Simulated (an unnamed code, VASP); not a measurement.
## AlAs: VASP beside the unnamed code

Wanted: the spread between two codes on one cell, functional and k mesh. The cell is taken from a series of runs on this material, whose earlier steps may have relaxed, scaled, displaced or heated it; both programs get it as it stands.

Main program and level: unnamed code; plane waves, with VASP 6.6.1 beside it; LDA.

**1. The starting structure**

It takes space group F-43m (No. 216, cubic). Conventional cell: a = 5.629 Å, b = 5.629 Å, c = 5.629 Å, α = 90.00°, β = 90.00°, γ = 90.00°. Nearest to Al lie 4 As at 2.44 Å. Nearest to As lie 4 Al at 2.44 Å. Farther neighbours are not listed.

**2. The unnamed code: zone-centre phonons, LDA**

The unnamed code runs on its PAW soft_1 files.

Second derivatives magnify differences that forces hide, and they need a tight electronic threshold.

input.yaml

```yaml
crystal:
  lattice:
    - [0.0, 2.8144367009, 2.8144367009]
    - [2.8144367009, 0.0, 2.8144367009]
    - [2.8144367009, 2.8144367009, 0.0]
  atoms:
    - { symbol: Al, position: [0.0, 0.0, 0.0] }
    - { symbol: As, position: [0.75, 0.75, 0.75] }
total_charge: 0.008917
kpoints:
  mp_grid: { grid: [29, 29, 29] }
hamiltonian:
  xc: lda
  pseudopotentials: { kind: paw, paw: { folder: soft_1 }, xc_functional: pbe }
scf:
  occupations: { method: fermi_dirac, width: 0.03 }
output:
  eigenvalues: true
phonons:
  method: dfpt
```

Run with:

```sh
$ dft run input.yaml --threads 8 --pin off --max-ram 16384MiB --backend cpu --events-out ev --progress --plain --runs-dir out
```

Numbers of over 12 decimals in the logs are rounded to 6 here.

Output:

```text
zone centre: on kpoints.mp_grid the ground state, and the responses unless they are solved on pairs of k-points, stand on 1800 of the mesh's 24389 k-points, reduced under 8 symmetry operations, with k and −k counted as one. Each operation leaves every solved displacement unchanged or reverses it
Engine: dft, aarch64-unknown-linux-gnu
Pseudopotentials: kind: paw
Pseudopotential: Al, paw, valence charge 3, recommended cutoff 420 eV (normal), soft_1/Al.paw
Pseudopotential: As, paw, valence charge 15, recommended cutoff 420 eV (normal), soft_1/As.paw
Functional definition: SPW92
  exchange = slater_x
  correlation = pw_c
Crystal: 2 atoms, lattice volume = 44.587 Å³
Basis set: ecut = 420 eV, 893 PW (Γ), exchange–correlation on 54×54×54 points (8 copies of the dense FFT grid, shifted against one another)
Bands: 13, of which v1, the nominal top of the filled ones, is band 9 counted from 1 (8 counted from 0)
Symmetry: 24 space group operations
k-points: 1800 of 24389 (irreducible under 8 space group operations, time reversal used)
Non-local potential: Al, projectors of the file, l = 0: 2, l = 1: 2, l = 2: 1
Non-local potential: As, projectors of the file, l = 0: 2, l = 1: 2, l = 2: 3, l = 3: 1
PAW form: soft (Blöchl's): semilocal exchange-correlation on the pseudo side does not see the compensation charge
PAW frozen core: Al, regenerated for the run's functional, and the local potential with it (the file was generated under x = pbe(κ = 0.804, μ = 0.219515), c = pbe(β = 0.066725))
PAW frozen core: As, regenerated for the run's functional, and the local potential with it (the file was generated under x = pbe(κ = 0.804, μ = 0.219515), c = pbe(β = 0.066725))
PAW one-centre angular grid: Al, 110 points (default); XC on 64 Gauss nodes
PAW one-centre angular grid: As, 590 points (default); XC on 64 Gauss nodes
Initial density: superposition of atomic densities (chi_scale 0.1, normalization cell, long waves kept (reshape's long-wave potential 0.00 eV rms))
Initial wavefunctions: pseudopotential atomic-orbital guess
Functional: x = slater, c = lda
SCF iter   1: F=—  HF=-5287.821456 eV  |F-HF|=—  |Δ(HF+E_count)|=         —  Δρ=3.79e-2  dr2=7.88e-1  ethr=3.10e-3  ⟨swp⟩=6.0  Hψ=147513  notcnv=0
preconditioner: auto → Kerker (q_TF=auto, 2.345 Å⁻¹)  [metal: Δε(μ)=0.002 eV  Ē_g=10.225 eV  σ=0.030 eV  W_gap=0.02  n_scr=14 (ndim 8)  ℏωp=15.7 eV  f_vac=0.000  D(μ)=0.18/eV (n_scr^D=0)]
SCF iter   2: F=—  HF=-5287.655670 eV  |F-HF|=—  |Δ(HF+E_count)|=   1.66e-1  Δρ=2.38e-2  dr2=3.17e-1  ethr=3.10e-3  ⟨swp⟩=1.1  Hψ=37968  notcnv=0
SCF iter   3: F=—  HF=-5287.556651 eV  |F-HF|=—  |Δ(HF+E_count)|=   9.90e-2  Δρ=4.10e-3  dr2=1.15e-2  ethr=1.76e-3  ⟨swp⟩=2.9  Hψ=45631  notcnv=0
SCF iter   4: F=—  HF=-5287.549318 eV  |F-HF|=—  |Δ(HF+E_count)|=   7.33e-3  Δρ=2.59e-3  dr2=3.70e-3  ethr=6.42e-5  ⟨swp⟩=2.0  Hψ=48257  notcnv=0
SCF iter   5: F=—  HF=-5287.549777 eV  |F-HF|=—  |Δ(HF+E_count)|=   4.58e-4  Δρ=6.21e-4  dr2=2.69e-4  ethr=2.05e-5  ⟨swp⟩=2.0  Hψ=30646  notcnv=0
SCF iter   6: F=—  HF=-5287.549782 eV  |F-HF|=—  |Δ(HF+E_count)|=   5.40e-6  Δρ=1.38e-4  dr2=6.63e-6  ethr=1.49e-6  ⟨swp⟩=3.0  Hψ=39723  notcnv=0
SCF iter   7: F=—  HF=-5287.549782 eV  |F-HF|=—  |Δ(HF+E_count)|=   8.46e-8  Δρ=2.47e-5  dr2=3.29e-7  ethr=3.68e-8  ⟨swp⟩=2.0  Hψ=32486  notcnv=0
SCF iter   8: F=—  HF=-5287.549782 eV  |F-HF|=—  |Δ(HF+E_count)|=   9.78e-8  Δρ=7.04e-6  dr2=4.43e-8  ethr=1.83e-9  ⟨swp⟩=2.2  Hψ=38182  notcnv=0
SCF iter   9: F=—  HF=-5287.549782 eV  |F-HF|=—  |Δ(HF+E_count)|=   3.69e-9  Δρ=2.37e-6  dr2=4.79e-9  ethr=2.46e-10  ⟨swp⟩=2.0  Hψ=39639  notcnv=0
SCF iter  10: F=—  HF=-5287.549782 eV  |F-HF|=—  |Δ(HF+E_count)|=  5.68e-10  Δρ=4.40e-7  dr2=1.38e-10  ethr=2.66e-11  ⟨swp⟩=2.0  Hψ=37651  notcnv=0
SCF iter  11: F=-5287.549782 eV  HF=-5287.549782 eV  |F-HF|=6.37e-12  |Δ(HF+E_count)|=  1.06e-10  Δρ=1.05e-7  dr2=3.64e-12  ethr=1.00e-12  ⟨swp⟩=4.1  Hψ=108658  notcnv=0
SCF 1 converged in 11 iterations: F = -5287.549782 eV  dr2 = 3.64e-12
  greatest PAW one-centre occupation: 0.999 electrons in one spin orbital (limit 2), on the As atom at site 1 (counted from 0), in its partial waves of l = 2
DFPT response loops at Γ: preconditioner auto → Kerker (q_TF=auto, 2.345 Å⁻¹) (partly filled bands, converged f_vac=0.001); β = 1.00, the filter's whole step (`scf.mixing.beta` (0.50) is not read by the response loops under this deck's `scf.mixing.preconditioner`; to damp them name `kerker` or `kerker_dos`, under which they read `scf.mixing.beta`, and type it under 1.00, their step now; both keys bind the ground state too); Broyden in place of MSR1
SCF converged after 11 iterations
Free energy (F): -5287.549782 eV
Harris-Foulkes:  -5287.549782 eV  (|F-HF|=6.37e-12)
Internal energy: -5287.549280 eV  (E = F + TS)
E sigma→0 (E₀):  -5287.549531 eV
Entropy (-TS):   -0.000502 eV (-0.251 meV/atom)
Fermi energy:    5.994497 eV
--- Per-component energies (eV) ---
  E_band       = -274.457763
  E_kinetic    = 121.679458
  E_local      = -2373.581244  (includes V_loc(G=0)·N_el)
  E_nonlocal   = -378.888029
  E_hartree    = 1291.216432
  E_xc         = -107.896528
  E_vxc        = -103.859206  (∫ρ·V_xc dr)
  E_paw        = -2377.613997  (= ΣΔE_a)
  E_vpaw       = -122.241602  (= ΣTr[D̂ρ^β])
  E_aug_tail   = -0.000017  (compensation charges beyond the density's cutoff)
  E_ewald      = -1464.596301
  E_core_change = 2.130946  (= ΣΔE_core)
  E_smearing   = -0.000502  (= −TS)
  E_closure    = -0.000000  (closes the sum)
  E_deformation_potential = 0.115034  (in the stress; not in F)
  Σ components = -5287.549782   (vs F -5287.549782, Δ=0.00e0)
--- Band table (eV; the first three rows and the last of 1800) ---
  k-point 0: bands = [... 5 lower, -5.9611, 6.0413, 6.0413, 6.0413, 8.0285, 10.3437, 10.3437, 10.3437]
  k-point 1: bands = [... 5 lower, -5.9491, 5.8658, 6.0275, 6.0275, 8.1669, 10.3526, 10.3689, 10.3689]
  k-point 2: bands = [... 5 lower, -5.9134, 5.4485, 5.9876, 5.9876, 8.4549, 10.4029, 10.4408, 10.4408]
  k-point 1799: bands = [... 5 lower, -3.9377, 0.9119, 2.7758, 3.1986, 10.2760, 11.5793, 11.7131, 12.2602]
--- Phonons (Γ-DFPT): 2 representative perturbations + reference, on 1800 of 24389 k-points (Σ response iterations 6) ---
  k mesh reduced under 8 symmetry operations, with k and −k counted as one. Each operation leaves every solved displacement unchanged or reverses it
  ASR residual: 8.971e-5 → 0.000e0 eV/Å²; symmetrization residual: 8.067e-7 eV/Å²
  ASR residual per site (eV/Å²): 2.18e-6 8.97e-5
  Γ frequencies (cm⁻¹): 0.00 0.00 0.00 346.28 346.28 346.28
  non-analytic LO–TO correction: not included (Born effective charges unavailable; polar crystals: no LO–TO splitting at Γ)
```

Wall time 41 s (8 threads of Arm Neoverse V2, shared host); peak memory 2.9 GiB.

**3. VASP: zone-centre phonons, LDA**

The same cell, functional (in two slightly different forms), mesh and smearing now go to VASP, with its own data sets.

Lines of VASP's logs that name or quote its potential files are left out.

INCAR

```
SYSTEM = AlAs
PREC = Accurate
ENCUT = 500
EDIFF = 1E-08
NELM = 120
ISMEAR = -1
SIGMA = 0.03
LREAL = .FALSE.
ALGO = Normal
GGA = CA
NELECT = 7.991083
NBANDS = 9
LORBIT = 11
LWAVE = .FALSE.
LCHARG = .FALSE.
ISIF = 2
IBRION = 8
LASPH = .TRUE.
GGA_COMPAT = .FALSE.
KPAR = 2
```

POSCAR

```
AlAs
1.0
    0.0000000000      2.8144367009      2.8144367009
    2.8144367009      0.0000000000      2.8144367009
    2.8144367009      2.8144367009      0.0000000000
Al As
1 1
Direct
    0.0000000000      0.0000000000      0.0000000000
    0.7500000000      0.7500000000      0.7500000000
```

KPOINTS

```
Automatic mesh
0
Gamma
29 29 29
0 0 0
```

Potentials, in the order of the species: Al and As (LDA family, release 64).

Run with:

```sh
$ mpirun -np 2 vasp_std
```

Output:

```text
[banner, memory and clock lines left out]
running    2 mpi-ranks, on    1 nodes
 distrk:  each k-point on    1 cores,    2 groups
 distr:  one band on    1 cores,    1 groups

 POSCAR found type information on POSCAR AlAs
 POSCAR found :  2 types and       2 ions
 LDA part: xc-table for (Slater(with rela. corr.)+CA(PZ))
 , standard interpolation
 POSCAR, INCAR and KPOINTS ok, starting setup
 FFT: planning ... GRIDC
 FFT: planning ... GRID_SOFT
 FFT: planning ... GRID
 WAVECAR not read
 entering main loop
       N       E                     dE             d eps       ncg     rms          rms(c)
DAV:   1     0.130298129870E+02    0.13030E+02   -0.25836E+03 12352   0.555E+02
DAV:   2    -0.100692054764E+02   -0.23099E+02   -0.22141E+02 16239   0.896E+01
DAV:   3    -0.108610812121E+02   -0.79188E+00   -0.78994E+00 15004   0.193E+01
DAV:   4    -0.108658556322E+02   -0.47744E-02   -0.47740E-02 16658   0.172E+00
DAV:   5    -0.108658860081E+02   -0.30376E-04   -0.30375E-04 14906   0.119E-01BRMIX: very serious problems
 the old and the new charge density differ
 old charge density:     8.00000 new    7.99108
BRMIX: very serious problems
 the old and the new charge density differ
 old charge density:     8.00000 new    7.99108
    0.340E+00
DAV:   6    -0.106119218833E+02    0.25396E+00   -0.43509E-01 13072   0.278E+00    0.192E+00
DAV:   7    -0.105543016906E+02    0.57620E-01   -0.19793E-01 15086   0.197E+00    0.668E-01
DAV:   8    -0.105507747133E+02    0.35270E-02   -0.13379E-02 12959   0.617E-01    0.912E-02
DAV:   9    -0.105507412785E+02    0.33435E-04   -0.65836E-04 13926   0.157E-01    0.437E-02
DAV:  10    -0.105507543280E+02   -0.13050E-04   -0.30540E-05 14903   0.338E-02    0.102E-02
DAV:  11    -0.105507553735E+02   -0.10455E-05   -0.16711E-06 15763   0.832E-03    0.530E-03
DAV:  12    -0.105507551600E+02    0.21354E-06   -0.12604E-06 13265   0.498E-03    0.162E-03
DAV:  13    -0.105507551536E+02    0.63154E-08   -0.44590E-08 14183   0.138E-03
   1 F= -.10550755E+02 E0= -.10550505E+02  d E =-.499593E-03
 Linear response reoptimize wavefunctions to high precision
DAV:   1    -0.105507551523E+02    0.13248E-08   -0.79585E-09 14272   0.437E-04
DAV:   2    -0.105507551523E+02    0.34106E-12   -0.89326E-11  6558   0.777E-05
 Linear response DOF=           2
 Linear response progress:
  Degree of freedom:   1/  2
       N       E                     dE             d eps       ncg     rms          rms(c)
RMM:   1    -0.707620718137E-02   -0.70762E-02    0.45463E-04143564   0.600E-01
RMM:   2    -0.596333017691E-02    0.11129E-02   -0.49941E-04 95929   0.150E-01    0.552E-02
RMM:   3    -0.591413771155E-02    0.49192E-04   -0.19034E-05101329   0.318E-02    0.326E-02
RMM:   4    -0.591188276650E-02    0.22549E-05   -0.18108E-05 96648   0.270E-02    0.336E-03
RMM:   5    -0.590020830424E-02    0.11674E-04   -0.55660E-07103975   0.455E-03    0.673E-04
RMM:   6    -0.589711999536E-02    0.30883E-05   -0.74621E-08103698   0.101E-03    0.264E-04
RMM:   7    -0.589679118111E-02    0.32881E-06   -0.52439E-08103832   0.294E-04    0.596E-05
RMM:   8    -0.589665057871E-02    0.14060E-06   -0.60272E-10105438   0.710E-05    0.210E-05
RMM:   9    -0.589668243816E-02   -0.31859E-07   -0.62001E-10106039   0.238E-05    0.269E-06
RMM:  10    -0.589667734406E-02    0.50941E-08    0.13792E-09107270   0.643E-06    0.679E-07
 first order change of Fermi-energy   0.46958E-05
 force on displaced ion       1 direction 1 :  -8.887   0.000   0.000
 Linear response progress:
  Degree of freedom:   2/  2
       N       E                     dE             d eps       ncg     rms          rms(c)
RMM:   1    -0.460375602320E-01   -0.46038E-01    0.84520E-02139398   0.131E+00
RMM:   2    -0.461282232902E-01   -0.90663E-04   -0.95975E-04 98476   0.223E-01    0.890E-02
RMM:   3    -0.462869315734E-01   -0.15871E-03   -0.95439E-05100739   0.518E-02    0.502E-02
RMM:   4    -0.466778223375E-01   -0.39089E-03   -0.81787E-05 97311   0.461E-02    0.667E-03
RMM:   5    -0.466695772317E-01    0.82451E-05   -0.27337E-06103625   0.956E-03    0.232E-03
RMM:   6    -0.466647428665E-01    0.48344E-05    0.32656E-09104561   0.137E-03    0.137E-03
RMM:   7    -0.466618713166E-01    0.28715E-05   -0.38829E-09106039   0.443E-04    0.212E-04
RMM:   8    -0.466617789266E-01    0.92390E-07   -0.17616E-09106436   0.973E-05    0.241E-05
RMM:   9    -0.466617484345E-01    0.30492E-07    0.62942E-09109072   0.330E-05    0.360E-06
RMM:  10    -0.466617630765E-01   -0.14642E-07    0.14875E-09109428   0.121E-05    0.309E-06
RMM:  11    -0.466617629387E-01    0.13789E-09    0.37884E-09 95651   0.853E-06    0.616E-07
 first order change of Fermi-energy   0.10720E-03
 force on displaced ion       2 direction 1 :  -8.889   0.000   0.000
 Linear response finished
```

Parts of OUTCAR (step 3):

```text
NELECT = 7.991083

 ion  position               nearest neighbor table
   1  0.000  0.000  0.000-   2 2.44   2 2.44   2 2.44   2 2.44
   2  0.750  0.750  0.750-   1 2.44   1 2.44   1 2.44   1 2.44

  LATTYP: Found a face centered cubic cell.
 ALAT       =     5.6288734018

 Subroutine GETGRP returns: Found 24 space group operations
 (whereof 24 operations were pure point group operations)

The static configuration has the point symmetry T_d .

 Found    680 irreducible k-points:

   k-points           NKPTS =    680   k-points in BZ     NKDIM =    680   number of bands    NBANDS=      9

   dimension x,y,z NGX =    30 NGY =   30 NGZ =   30
   dimension x,y,z NGXF=    60 NGYF=   60 NGZF=   60

   ENCUT  =  500.0 eV  36.75 Ry    6.06 a.u.   7.26  7.26  7.26*2*pi/ulx,y,z

 k-points in reciprocal lattice and weights: Automatic mesh
   0.00000000  0.00000000  0.00000000       0.000
   0.03448276  0.00000000  0.00000000       0.000
   0.06896552  0.00000000  0.00000000       0.000
   0.10344828  0.00000000  0.00000000       0.000
   0.13793103  0.00000000  0.00000000       0.000
   0.17241379  0.00000000  0.00000000       0.000
   0.20689655  0.00000000  0.00000000       0.000
   0.24137931  0.00000000  0.00000000       0.000
   0.27586207  0.00000000  0.00000000       0.000
[...]
-0.27586207  0.48275862  0.20689655       0.001
  -0.27586207  0.48275862  0.24137931       0.001

 average (electrostatic) potential at core
       1 -74.2072       2 -52.8640

  Total        0.0227413      0.0227413      0.0227413     -0.0000000     -0.0000000     -0.0000000
  in kB        0.8171867      0.8171867      0.8171867     -0.0000000     -0.0000000     -0.0000000
  external PRESSURE =       0.8171867 kB  Pullay stress =       0.0000000 kB

  energy-cutoff  :      500.00
  volume of cell :       44.59
      direct lattice vectors                 reciprocal lattice vectors
     0.000000000  2.814436701  2.814436701    -0.177655443  0.177655443  0.177655443
     2.814436701  0.000000000  2.814436701     0.177655443 -0.177655443  0.177655443
     2.814436701  2.814436701  0.000000000     0.177655443  0.177655443 -0.177655443

 POSITION                                       TOTAL-FORCE (eV/Angst)
 -----------------------------------------------------------------------------------
      0.00000      0.00000      0.00000         0.000000      0.000000      0.000000
      4.22166      4.22166      4.22166        -0.000000     -0.000000     -0.000000
 -----------------------------------------------------------------------------------
    total drift:                               -0.000000     -0.000000     -0.000000

 Eigenvectors and eigenvalues of the dynamical matrix
 ----------------------------------------------------

   1 f  =   10.464261 THz    65.748888 2PiTHz  349.050161 cm-1    43.276685 meV
             X         Y         Z           dx          dy          dz
      0.000000  0.000000  0.000000     0.000000    0.857438    0.000000
      4.221655  4.221655  4.221655     0.000000   -0.514588    0.000000

   2 f  =   10.464261 THz    65.748888 2PiTHz  349.050161 cm-1    43.276685 meV
             X         Y         Z           dx          dy          dz
      0.000000  0.000000  0.000000     0.857438    0.000000    0.000000
      4.221655  4.221655  4.221655    -0.514588    0.000000    0.000000

   3 f  =   10.464261 THz    65.748888 2PiTHz  349.050161 cm-1    43.276685 meV
             X         Y         Z           dx          dy          dz
      0.000000  0.000000  0.000000     0.000000    0.000000    0.857438
      4.221655  4.221655  4.221655     0.000000    0.000000   -0.514588

   4 f/i=    0.000350 THz     0.002198 2PiTHz    0.011667 cm-1     0.001447 meV
             X         Y         Z           dx          dy          dz
      0.000000  0.000000  0.000000    -0.514588    0.000000    0.000000
      4.221655  4.221655  4.221655    -0.857438    0.000000    0.000000

   5 f/i=    0.000350 THz     0.002198 2PiTHz    0.011667 cm-1     0.001447 meV
             X         Y         Z           dx          dy          dz
      0.000000  0.000000  0.000000     0.000000   -0.514588    0.000000
      4.221655  4.221655  4.221655     0.000000   -0.857438    0.000000

   6 f/i=    0.000350 THz     0.002198 2PiTHz    0.011667 cm-1     0.001447 meV
             X         Y         Z           dx          dy          dz
      0.000000  0.000000  0.000000     0.000000    0.000000   -0.514588
      4.221655  4.221655  4.221655     0.000000    0.000000   -0.857438

 ELASTIC MODULI CONTR FROM IONIC RELAXATION (kBar)
 Direction    XX          YY          ZZ          XY          YZ          ZX
 --------------------------------------------------------------------------------
 XX          -0.0000      0.0000      0.0000     -0.0000      0.0000     -0.0000
 YY           0.0000     -0.0000      0.0000     -0.0000     -0.0000      0.0000
 ZZ           0.0000      0.0000     -0.0000      0.0000     -0.0000     -0.0000
 XY          -0.0000     -0.0000      0.0000   -294.0832      0.0000      0.0000
 YZ           0.0000     -0.0000     -0.0000      0.0000   -294.0832      0.0000
 ZX          -0.0000      0.0000     -0.0000      0.0000      0.0000   -294.0832
 --------------------------------------------------------------------------------
```

The cell is charged against a uniform background.

**4. Side by side**

Known differences besides the potentials themselves: the two LDA forms differ slightly; the cutoff is 420 eV in the unnamed code and 500 eV in VASP; VASP's log shows a relativistic correction to its local exchange, the unnamed code's none. Total energies have different zeros and are not compared.

The two programs side by side:

```csv
quantity,unnamed code,VASP,difference
optical mode 1 to 3 (cm⁻¹),346.3,349.1,-0.79 %
```

Modes are paired by rising frequency, not by their patterns, so a pair may set unlike modes beside each other; they are those without the splitting of longitudinal modes. The cell carries a charge of +0.008917 e against a uniform background, so its pressure also hangs on how the neutralising background is counted, and in a defect's cell a gap may be the spacing between its levels.

**5. Outcome**

```json
{
 "r.m.s. difference of the optical zone-centre modes, each program's sorted by frequency (zone-centre phonons, LDA)": "2.8 cm⁻¹",
 "difference in optical mode 1 to 3 (zone-centre phonons, LDA)": "-0.8 %"
}
```

The r.m.s. difference of the optical zone-centre modes, each program's sorted by frequency is 2.8 cm⁻¹ (zone-centre phonons, LDA). The data sets hold unlike numbers of valence electrons (17.9911 in the unnamed code and 7.9911 in VASP), so part of the differences may come from the potentials. Among the rows given in per cent, the largest difference of the zone-centre phonons, LDA pair is in optical mode 1 to 3, -0.8 %. Such differences can come from data sets, numerical settings and the points named under the comparisons, not from the functional's error against experiment.

[Lines on the potential files, build, host, timing and source positions are cut from VASP's logs without a mark.]

[Logs are printed without paths, hosts, clocks, repeated set-up lines and the standing remarks that a program may print on its own settings, such as how far it seeks lower states.]

[Hosts, paths, dates, database ids (printed as entryN), source tags and the programs' standing remarks are cut or masked in the printed files.]

[VASP runs that did not converge can be left out without a line of their own.]
